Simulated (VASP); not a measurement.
# HgPd (P4mm) in VASP: relaxation of the atoms with PBEsol

Aim: the relaxation of the atoms of HgPd with PBEsol.

All numbers are computed with VASP 6.6.1; they aren't measurements. Logs are shortened: lines on timing, memory, paths and dates and some standing lists are left out, and cuts for length are marked.

### Step 1. The cell of the first run

Symmetry: P4mm, No. 99, tetragonal system. Conventional cell: a = 3.026 Å, b = 3.026 Å, c = 3.702 Å, α = 90.00°, β = 90.00°, γ = 90.00°. Hg (site symmetry 4mm) has 8 Pd at 2.76 to 2.90 Å and 6 Hg at 3.03 to 3.70 Å within 3.8 Å. Pd (site symmetry 4mm) has 8 Hg at 2.76 to 2.90 Å and 6 Pd at 3.03 to 3.70 Å within 3.8 Å.

### Step 2. Relaxation of the atoms, PBEsol

INCAR reads:

```
PREC = Accurate
ENCUT = 450
EDIFF = 1E-7
ISMEAR = -1
SIGMA = 0.1
LREAL = F
LASPH = T
NELM = 120
ALGO = Normal
ISIF = 2
LWAVE = F
LCHARG = F
GGA = PS
IBRION = 2
NSW = 80
EDIFFG = -0.02
GGA_COMPAT = F
NELMIN = 4
```

KPOINTS reads:

```
regular mesh
0
Gamma
  6 6 5
```

POSCAR reads:

```
HgPd
1.0
    3.0260000000      0.0000000000      0.0000000000
    0.0000000000      3.0260000000      0.0000000000
    0.0000000000      0.0000000000      3.7020000000
Hg Pd
1 1
Direct
    0.0000000000      0.0000000000      0.0000000000
    0.5000000000      0.5000000000      0.5270100000
```

Potentials or basis: VASP PAW PBE potentials, release 64 (Hg, Pd).

Run with:

```
$ cat potpaw_PBE.64/Hg/POTCAR potpaw_PBE.64/Pd/POTCAR > POTCAR
$ mpirun -np 1 vasp_std > vasp.out
```

OUTCAR:

```text
PREC = Accurate
   ENCUT = 450
   EDIFF = 1E-7
   ISMEAR = -1
   LREAL = F
   LASPH = T
   NELM = 120
   ISIF = 2
   GGA = PS
   IBRION = 2
   NSW = 80
   EDIFFG = -0.02
   NELMIN = 4

 ion  position               nearest neighbor table
   1  0.000  0.000  0.000-   2 2.76   2 2.76   2 2.76   2 2.76   2 2.90   2 2.90   2 2.90   2 2.90

   2  0.500  0.500  0.527-   1 2.76   1 2.76   1 2.76   1 2.76   1 2.90   1 2.90   1 2.90   1 2.90

  LATTYP: Found a simple tetragonal cell.
 ALAT       =     3.0260000000
 C/A-ratio  =     1.2233972241

  Lattice vectors:

 A1 = (   3.0260000000,   0.0000000000,   0.0000000000)
 A2 = (   0.0000000000,   3.0260000000,   0.0000000000)
 A3 = (   0.0000000000,   0.0000000000,   3.7020000000)

Analysis of symmetry for initial positions (statically):
=====================================================================
 Subroutine PRICEL returns:
 Original cell was already a primitive cell.

 Routine SETGRP: Setting up the symmetry group for a
 simple tetragonal supercell.

 Subroutine GETGRP returns: Found  8 space group operations
 (whereof  8 operations were pure point group operations)
 out of a pool of 16 trial point group operations.

The static configuration has the point symmetry C_4v.

Analysis of symmetry for dynamics (positions and initial velocities):
=====================================================================
 Subroutine PRICEL returns:
 Original cell was already a primitive cell.

 Routine SETGRP: Setting up the symmetry group for a
 simple tetragonal supercell.

 Subroutine GETGRP returns: Found  8 space group operations
 (whereof  8 operations were pure point group operations)
 out of a pool of 16 trial point group operations.

The dynamic configuration has the point symmetry C_4v.

 Subroutine INISYM returns: Found  8 space group operations
 (whereof  8 operations are pure point group operations),
 and found     1 'primitive' translations

----------------------------------------------------------------------------------------

                                     Primitive cell

  volume of cell :      33.8980

  direct lattice vectors                    reciprocal lattice vectors
     3.026000000  0.000000000  0.000000000     0.330469266  0.000000000  0.000000000
     0.000000000  3.026000000  0.000000000     0.000000000  0.330469266  0.000000000
     0.000000000  0.000000000  3.702000000     0.000000000  0.000000000  0.270124257

  length of vectors
     3.026000000  3.026000000  3.702000000     0.330469266  0.330469266  0.270124257

  position of ions in fractional coordinates (direct lattice)
     0.000000000  0.000000000  0.000000000
     0.500000000  0.500000000  0.527010000

  ion indices of the primitive-cell ions
   primitive index   ion index
                 1           1
                 2           2

----------------------------------------------------------------------------------------

 KPOINTS: regular mesh

Automatic generation of k-mesh.
 Grid dimensions read from file:
 generate k-points for:    6    6    5

 Generating k-lattice:

  Cartesian coordinates                     Fractional coordinates (reciprocal lattice)
     0.055078211  0.000000000  0.000000000     0.166666667  0.000000000  0.000000000
     0.000000000  0.055078211  0.000000000     0.000000000  0.166666667  0.000000000
     0.000000000  0.000000000  0.054024851     0.000000000  0.000000000  0.200000000

  Length of vectors
     0.055078211  0.055078211  0.054024851

  Shift w.r.t. Gamma in fractional coordinates (k-lattice)
     0.000000000  0.000000000  0.000000000

 Subroutine IBZKPT returns following result:
 ===========================================

 Found     30 irreducible k-points:

 Following reciprocal coordinates:
            Coordinates               Weight
  0.000000  0.000000  0.000000      1.000000
  0.166667  0.000000  0.000000      4.000000
  0.333333  0.000000  0.000000      4.000000
  0.500000  0.000000  0.000000      2.000000
  0.166667  0.166667  0.000000      4.000000
  0.333333  0.166667  0.000000      8.000000
[... 16 lines left out ...]
  0.333333  0.000000  0.400000      8.000000
  0.500000  0.000000  0.400000      4.000000
 [... further k-points ...]
   k-points           NKPTS =     30   k-points in BZ     NKDIM =     30   number of bands    NBANDS=     15
   number of dos      NEDOS =    301   number of ions     NIONS =      2
   total plane-waves  NPLWV =  16128
   dimension x,y,z NGX =    24 NGY =   24 NGZ =   28
   dimension x,y,z NGXF=    48 NGYF=   48 NGZF=   56
   ions per type =               1   1
   NGX,Y,Z   is equivalent  to a cutoff of  13.19, 13.19, 12.57 a.u.
   NGXF,Y,Z  is equivalent  to a cutoff of  26.37, 26.37, 25.15 a.u.
 SYSTEM =  unknown system
   PREC   = accura    normal or accurate (medium, high low for compatibility)
   ISTART =      0    job   : 0-new  1-cont  2-samecut
   ICHARG =      2    charge: 1-file 2-atom 10-const
   ISPIN  =      1    spin polarized calculation?
   LNONCOLLINEAR =      F non collinear calculations
   LSORBIT =      F    spin-orbit coupling
   LASPH  =      T    aspherical Exc in radial PAW
   ENCUT  =  450.0 eV  33.07 Ry    5.75 a.u.   5.23  5.23  6.40*2*pi/ulx,y,z
   NELM   =    120;   NELMIN=  4; NELMDL= -5     # of ELM steps
   EDIFF  = 0.1E-06   stopping-criterion for ELM
   LREAL  =      F    real-space projection
   EDIFFG = -.2E-01   stopping-criterion for IOM
   NSW    =     80    number of steps for IOM
   IBRION =      2    ionic relax: 0-MD 1-quasi-New 2-CG
   NFREE  =      1    steps in history (QN), initial steepest desc. (CG)
   ISIF   =      2    stress and relaxation
   ISYM   =      2    0-nonsym 1-usesym 2-fastsym
   POTIM  = 0.5000    time-step for ionic-motion
   TEBEG  =    0.0;   TEEND  =   0.0 temperature during run
   PSTRESS=    0.0 pullay stress
   NELECT =      22.0000    total number of electrons
   NUPDOWN=      -1.0000    fix difference up-down
   EMIN   =  10.00;   EMAX   =-10.00  energy-range for DOS
   EFERMI =   0.00;   METHOD = LEGACY
   ISMEAR =    -1;   SIGMA  =   0.10  broadening in eV -4-tet -1-fermi 0-gaus
   EFERMI_NEDOS =   21; number of points for ismear=-14 and -15
   IALGO  =     38    algorithm
   IMIX   =      4    mixing-type and parameters
     AMIX     =   0.40;   BMIX     =  1.00
     AMIX_MAG =   1.60;   BMIX_MAG =  1.00
  volume/ion in A,a.u.               =      16.95       114.38
  Fermi-wavevector in a.u.,A,eV,Ry     =   1.417395  2.678489 27.334231  2.009009
  Thomas-Fermi vector in A             =   2.538630
   LORBIT       =      0    0 simple, 1 ext, 2 COOP (PROOUT), +10 PAW based schemes
   GGA     = PS    functional components
   LHFCALC =     F    Hartree Fock is set to
   AEXX    =    0.0000 exact exchange contribution
   IVDW    =     0    specifies the selected vdW correction
   LEPSILON=     F    determine dielectric tensor
   LRPA    =     F    only Hartree local field effects (RPA)
 conjugate gradient relaxation of ions
 non-spin polarized calculation
  energy-cutoff  :      450.00
  volume of cell :       33.90
 maximum number of plane-waves:       752
 NGX is ok and might be reduce to    24
   NGX = 11   NGY = 11   NGZ = 13

--------------------------------------- Ionic step        1  -------------------------------------------

 number of electron      22.0000001 magnetization

 Free energy of the ion-electron system (eV)
  ---------------------------------------------------
  ext. energy  EPLUGINS =         0.00000000
  ---------------------------------------------------
  free energy    TOTEN  =        -6.94856444 eV

  energy without entropy =       -6.92690721  energy(sigma->0) =       -6.93773582

------------------------ aborting loop because EDIFF is reached ----------------------------------------

  FORCE on cell =-STRESS in cart. coord.  units (eV):
  Direction    XX          YY          ZZ          XY          YZ          ZX
  --------------------------------------------------------------------------------------
  -------------------------------------------------------------------------------------
  Total        0.4129456      0.4129456      0.3212822      0.0000000      0.0000000      0.0000000
  in kB       19.5177233     19.5177233     15.1852877      0.0000000      0.0000000      0.0000000
  external PRESSURE =      18.0735781 kB  Pullay stress =       0.0000000 kB

 VOLUME and BASIS-vectors are now :
 -----------------------------------------------------------------------------
  energy-cutoff  :      450.00
  volume of cell :       33.90
      direct lattice vectors                 reciprocal lattice vectors
     3.026000000  0.000000000  0.000000000     0.330469266  0.000000000  0.000000000
     0.000000000  3.026000000  0.000000000     0.000000000  0.330469266  0.000000000
     0.000000000  0.000000000  3.702000000     0.000000000  0.000000000  0.270124257
[... 37 lines left out ...]
 POSITION                                       TOTAL-FORCE (eV/Angst)
 -----------------------------------------------------------------------------------
      0.00000      3.02600      0.03580         0.000000     -0.000000      0.209499
      1.51300      1.51300      1.91519         0.000000      0.000000     -0.209499
 -----------------------------------------------------------------------------------
    total drift:                                0.000000      0.000000      0.000437

  FREE ENERGIE OF THE ION-ELECTRON SYSTEM (eV)
  ---------------------------------------------------
  free  energy   TOTEN  =        -6.9826164898 eV

  energy  without entropy=       -6.9609110482  energy(sigma->0) =       -6.97176377

--------------------------------------- Ionic step        3  -------------------------------------------

 number of electron      22.0000000 magnetization

 Free energy of the ion-electron system (eV)
  ---------------------------------------------------
  ext. energy  EPLUGINS =         0.00000000
  ---------------------------------------------------
  free energy    TOTEN  =        -6.98559254 eV

  energy without entropy =       -6.96388243  energy(sigma->0) =       -6.97473749

 E-fermi :   6.8510     XC(G=0): -12.7335

 val. band max:        6.6687493132   @ k =   0.5000   0.5000   0.0000
 cond. band min:       6.8558585163   @ k =   0.5000   0.0000   0.2000
 fundamental gap:      0.1871092031
 Fermi energy:         6.8509778654

 k-point     1 :       0.0000    0.0000    0.0000
  band No.  band energies     occupation
      1      -3.0102      2.00000
      2      -1.7935      2.00000
      3      -1.5006      2.00000
      4      -0.1975      2.00000
      5      -0.1975      2.00000
      6       0.2991      2.00000
      7       3.4066      2.00000
      8       4.0467      2.00000
      9       5.2663      2.00000
     10       5.2663      2.00000
     11       5.3977      2.00000
     12       9.3996      0.00000
     13      14.9525      0.00000
     14      14.9525      0.00000
     15      15.2107      0.00000
[... 397 lines left out ...]
 k-point    24 :       0.5000    0.0000    0.4000
  band No.  band energies     occupation
      1      -1.6892      2.00000
      2      -1.5906      2.00000
      3      -0.5401      2.00000
      4      -0.2588      2.00000
      5       0.1098      2.00000
      6       2.3025      2.00000
      7       3.6977      2.00000
      8       4.4098      2.00000
      9       5.0105      2.00000
     10       5.2389      2.00000
     11       5.5371      2.00000
     12       6.1044      1.99886
     13       9.3577      0.00000
     14      11.5769      0.00000
     15      20.6299      0.00000

 [... further k-points ...]

------------------------ aborting loop because EDIFF is reached ----------------------------------------

  FORCE on cell =-STRESS in cart. coord.  units (eV):
  Direction    XX          YY          ZZ          XY          YZ          ZX
  --------------------------------------------------------------------------------------
  -------------------------------------------------------------------------------------
  Total        0.2079368      0.2079368      0.1890108      0.0000000     -0.0000000      0.0000000
  in kB        9.8280549      9.8280549      8.9335278      0.0000000     -0.0000000      0.0000000
  external PRESSURE =       9.5298792 kB  Pullay stress =       0.0000000 kB

 VOLUME and BASIS-vectors are now :
 -----------------------------------------------------------------------------
  energy-cutoff  :      450.00
  volume of cell :       33.90
      direct lattice vectors                 reciprocal lattice vectors
     3.026000000  0.000000000  0.000000000     0.330469266  0.000000000  0.000000000
     0.000000000  3.026000000  0.000000000     0.000000000  0.330469266  0.000000000
     0.000000000  0.000000000  3.702000000     0.000000000  0.000000000  0.270124257

 POSITION                                       TOTAL-FORCE (eV/Angst)
 -----------------------------------------------------------------------------------
      0.00000      0.00000      0.04988         0.000000     -0.000000      0.001656
      1.51300      1.51300      1.90111         0.000000      0.000000     -0.001656
 -----------------------------------------------------------------------------------
    total drift:                                0.000000     -0.000000      0.000066

  FREE ENERGIE OF THE ION-ELECTRON SYSTEM (eV)
  ---------------------------------------------------
  free  energy   TOTEN  =        -6.9855925421 eV

  energy  without entropy=       -6.9638824308  energy(sigma->0) =       -6.97473749

 reached required accuracy - stopping structural energy minimisation
```

It took 22 s on 1 thread of Intel Xeon (Emerald Rapids), shared host; peak memory 0.15 GiB.

What came out:

| Quantity | Value |
| --- | --- |
| Free energy | -6.9856 eV |
| Energy gained by relaxing | 18.5 meV/atom |
| Ionic steps | 3 |
| Pressure after relaxing | 1.0 GPa |
| Band gap on the k mesh | zero (bands 11 and 12 overlap by 3.27 eV) |

Stress tensor (GPa, compression positive):
```
0.98 0.00 0.00
0.00 0.98 0.00
0.00 0.00 0.89
```

The path:
```csv
step,energy change (eV),largest force (eV/Å),pressure (GPa)
1,0.0000,0.7421,1.81
2,-0.0341,0.2095,1.02
3,-0.0370,0.0017,0.95
```

Final structure:
```yaml
crystal:
  lattice:
    - [3.02600, 0.00000, 0.00000]
    - [0.00000, 3.02600, 0.00000]
    - [0.00000, 0.00000, 3.70200]
  atoms:
    - { symbol: Hg, position: [0.00000, 0.00000, 0.01347] }
    - { symbol: Pd, position: [0.50000, 0.50000, 0.51354] }
```

Caveat: the PAW data sets were made with another functional, which shifts forces and pressure a little; spin-orbit coupling is left out, which moves the levels of the heavy elements.

The gap in the log of VASP goes by the Fermi energy; the results here count the filled bands.